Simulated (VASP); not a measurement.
# NiS (P6_3/mmc) in VASP: single point with r2SCAN

Aim: the single point of NiS with r2SCAN.

All numbers are computed with VASP 6.6.1; they aren't measurements. Logs are shortened: lines on timing, memory, paths and dates and some standing lists are left out, and cuts for length are marked.

**1. The cell of the first run**

The structure is hexagonal, space group P6_3/mmc (No. 194). The conventional cell has a = 3.439 Å, b = 3.439 Å, c = 5.351 Å, α = 90.00°, β = 90.00°, γ = 120.00°. Ni (site symmetry -3m) has 6 S at 2.39 Å and 2 Ni at 2.68 Å within 3.2 Å. Within 3.2 Å of S (site symmetry -6m2) lie 6 Ni at 2.39 Å.

**2. Single point, r2SCAN**

Contents of POSCAR:

```
NiS
1.0
    3.4394981000      0.0000000000      0.0000000000
   -1.7197490500      2.9786927400      0.0000000000
    0.0000000000      0.0000000000      5.3514000000
Ni S
2 2
Direct
    0.0000000000      0.0000000000      0.0000000000
    0.0000000000      0.0000000000      0.5000000000
    0.3333333300      0.6666666700      0.2500000000
    0.6666666700      0.3333333300      0.7500000000
```

Contents of INCAR.step1:

```
ALGO = Normal ; EDIFF = 1E-5
ENCUT = 660 ; GGA = PE
GGA_COMPAT = F ; ISMEAR = -1
LASPH = T ; LCHARG = F
LREAL = F ; LWAVE = T
NBANDS = 24 ; NELM = 120
PREC = Accurate ; SIGMA = 0.02
```

Contents of INCAR.step2:

```
ALGO = Normal ; EDIFF = 1E-6
ENCUT = 660 ; GGA_COMPAT = F
ISIF = 2 ; ISMEAR = -1
ISTART = 1 ; LASPH = T
LCHARG = F ; LMIXTAU = T
LREAL = F ; LWAVE = F
METAGGA = R2SCAN ; NBANDS = 24
NELM = 120 ; PREC = Accurate
SIGMA = 0.02
```

Contents of KPOINTS:

```
k-points
0
Gamma
  6 6 4
```

Potentials or basis: VASP PAW PBE potentials, release 64 (Ni, S).

The run is started by

```console
cat potpaw_PBE.64/Ni/POTCAR potpaw_PBE.64/S/POTCAR > POTCAR
cp INCAR.step1 INCAR
mpirun -np 1 vasp_std > vasp.out
cp INCAR.step2 INCAR
mpirun -np 1 vasp_std > vasp.out
```

OUTCAR:

```text
EDIFF = 1E-6
   ENCUT = 660
   ISIF = 2
   ISMEAR = -1
   ISTART = 1
   LASPH = T
   LREAL = F
   METAGGA = R2SCAN
   NELM = 120
   PREC = Accurate

 ion  position               nearest neighbor table
   1  0.000  0.000  0.000-   3 2.39   4 2.39   4 2.39   3 2.39   4 2.39   3 2.39   2 2.68   2 2.68

   2  0.000  0.000  0.500-   3 2.39   4 2.39   4 2.39   3 2.39   4 2.39   3 2.39   1 2.68   1 2.68

   3  0.333  0.667  0.250-   1 2.39   2 2.39   1 2.39   2 2.39   1 2.39   2 2.39
   4  0.667  0.333  0.750-   1 2.39   2 2.39   1 2.39   2 2.39   1 2.39   2 2.39

  LATTYP: Found a hexagonal cell.
 ALAT       =     3.4394981000
 C/A-ratio  =     1.5558665376

  Lattice vectors:

 A1 = (   3.4394981000,   0.0000000000,   0.0000000000)
 A2 = (  -1.7197490500,   2.9786927400,   0.0000000000)
 A3 = (   0.0000000000,   0.0000000000,   5.3514000000)

Analysis of symmetry for initial positions (statically):
=====================================================================
 Subroutine PRICEL returns:
 Original cell was already a primitive cell.

 Routine SETGRP: Setting up the symmetry group for a
 hexagonal supercell.

 Subroutine GETGRP returns: Found 24 space group operations
 (whereof 12 operations were pure point group operations)
 out of a pool of 24 trial point group operations.

The static configuration has the point symmetry D_3d.
 The point group associated with its full space group is D_6h.

Analysis of symmetry for dynamics (positions and initial velocities):
=====================================================================
 Subroutine PRICEL returns:
 Original cell was already a primitive cell.

 Routine SETGRP: Setting up the symmetry group for a
 hexagonal supercell.

 Subroutine GETGRP returns: Found 24 space group operations
 (whereof 12 operations were pure point group operations)
 out of a pool of 24 trial point group operations.

The dynamic configuration has the point symmetry D_3d.
 The point group associated with its full space group is D_6h.

 Subroutine INISYM returns: Found 24 space group operations
 (whereof 12 operations are pure point group operations),
 and found     1 'primitive' translations

----------------------------------------------------------------------------------------

                                     Primitive cell

[... 86 lines left out ...]
   LSORBIT =      F    spin-orbit coupling
   LASPH  =      T    aspherical Exc in radial PAW
   ENCUT  =  660.0 eV  48.51 Ry    6.96 a.u.   7.20  7.20 11.21*2*pi/ulx,y,z
   NELM   =    120;   NELMIN=  2; NELMDL=  0     # of ELM steps
   EDIFF  = 0.1E-05   stopping-criterion for ELM
   LREAL  =      F    real-space projection
   EDIFFG = 0.1E-04   stopping-criterion for IOM
   NSW    =      0    number of steps for IOM
   IBRION =     -1    ionic relax: 0-MD 1-quasi-New 2-CG
   NFREE  =      0    steps in history (QN), initial steepest desc. (CG)
   ISIF   =      2    stress and relaxation
   ISYM   =      2    0-nonsym 1-usesym 2-fastsym
   POTIM  = 0.5000    time-step for ionic-motion
   TEBEG  =    0.0;   TEEND  =   0.0 temperature during run
   PSTRESS=    0.0 pullay stress
   NELECT =      32.0000    total number of electrons
   NUPDOWN=      -1.0000    fix difference up-down
   EMIN   =  10.00;   EMAX   =-10.00  energy-range for DOS
   EFERMI =   0.00;   METHOD = LEGACY
   ISMEAR =    -1;   SIGMA  =   0.02  broadening in eV -4-tet -1-fermi 0-gaus
   EFERMI_NEDOS =   21; number of points for ismear=-14 and -15
   IALGO  =     38    algorithm
   IMIX   =      4    mixing-type and parameters
     AMIX     =   0.40;   BMIX     =  1.00
     AMIX_MAG =   1.60;   BMIX_MAG =  1.00
  volume/ion in A,a.u.               =      13.71        92.50
  Fermi-wavevector in a.u.,A,eV,Ry     =   1.368134  2.585399 25.467272  1.871792
  Thomas-Fermi vector in A             =   2.494125
   LORBIT       =      0    0 simple, 1 ext, 2 COOP (PROOUT), +10 PAW based schemes
   METAGGA = R2SCAN    functional components
   LHFCALC =     F    Hartree Fock is set to
   AEXX    =    0.0000 exact exchange contribution
   IVDW    =     0    specifies the selected vdW correction
   LEPSILON=     F    determine dielectric tensor
   LRPA    =     F    only Hartree local field effects (RPA)
 non-spin polarized calculation
  energy-cutoff  :      660.00
  volume of cell :       54.83
 maximum number of plane-waves:      2142
 NGX is ok and might be reduce to    30
   NGX = 15   NGY = 15   NGZ = 23

 number of electron      31.9999991 magnetization

 Free energy of the ion-electron system (eV)
  ---------------------------------------------------
  ext. energy  EPLUGINS =         0.00000000
  ---------------------------------------------------
  free energy    TOTEN  =       -41.31098263 eV

  energy without entropy =      -41.30645572  energy(sigma->0) =      -41.30871917

 E-fermi :   8.2799     XC(G=0): -12.3901

 val. band max:        8.2719446999   @ k =   0.1667   0.0000   0.0000
 cond. band min:       8.4115434647   @ k =   0.3333   0.1667   0.2500
 fundamental gap:      0.1395987648
 Fermi energy:         8.2798688258

 k-point     1 :       0.0000    0.0000    0.0000
  band No.  band energies     occupation
      1      -8.0344      2.00000
      2      -5.7639      2.00000
      3       0.4195      2.00000
      4       3.4515      2.00000
      5       3.4515      2.00000
      6       5.0689      2.00000
[... 556 lines left out ...]
     23      17.8905      0.00000
     24      17.8905      0.00000

------------------------ aborting loop because EDIFF is reached ----------------------------------------

  FORCE on cell =-STRESS in cart. coord.  units (eV):
  Direction    XX          YY          ZZ          XY          YZ          ZX
  --------------------------------------------------------------------------------------
  -------------------------------------------------------------------------------------
  Total       -1.7552851     -1.7552851     -2.2860195      0.0000000      0.0000000      0.0000000
  in kB      -51.2944120    -51.2944123    -66.8039772      0.0000000      0.0000000      0.0000000
  external PRESSURE =     -56.4642671 kB  Pullay stress =       0.0000000 kB

 VOLUME and BASIS-vectors are now :
 -----------------------------------------------------------------------------
  energy-cutoff  :      660.00
  volume of cell :       54.83
      direct lattice vectors                 reciprocal lattice vectors
     3.439498100  0.000000000  0.000000000     0.290740094  0.167858871  0.000000000
    -1.719749050  2.978692740  0.000000000     0.000000000  0.335717742  0.000000000
     0.000000000  0.000000000  5.351400000     0.000000000  0.000000000  0.186866988

 POSITION                                       TOTAL-FORCE (eV/Angst)
 -----------------------------------------------------------------------------------
      0.00000      0.00000      0.00000         0.000000      0.000000      0.000000
      0.00000      0.00000      2.67570         0.000000      0.000000      0.000000
     -0.00000      1.98580      1.33785        -0.000000      0.000000     -0.000000
      1.71975      0.99290      4.01355         0.000000     -0.000000      0.000000
 -----------------------------------------------------------------------------------
    total drift:                                0.000000     -0.000000      0.000000

  FREE ENERGIE OF THE ION-ELECTRON SYSTEM (eV)
  ---------------------------------------------------
  free  energy   TOTEN  =       -41.3109826308 eV

  energy  without entropy=      -41.3064557167  energy(sigma->0) =      -41.30871917
```

Wall time 3.6 min (1 thread of Intel Xeon 8481C, shared host); peak memory 0.22 GiB.

What came out:

- Free energy: -41.3110 eV
- Pressure: -5.6 GPa
- Band gap on the k mesh: zero (bands 16 and 17 overlap by 0.72 eV)

Stress tensor (GPa, compression positive):
```
-5.13  0.00  0.00
 0.00 -5.13  0.00
 0.00  0.00 -6.68
```

Caveat: the cell stands under tension; the PAW data sets were made with another functional, which shifts forces and pressure a little; the run has no spin polarisation. Spin polarisation is off, so any magnetic state and its effect on volume and gap are missing.

The gap in the log of VASP goes by the Fermi energy; the results here count the filled bands.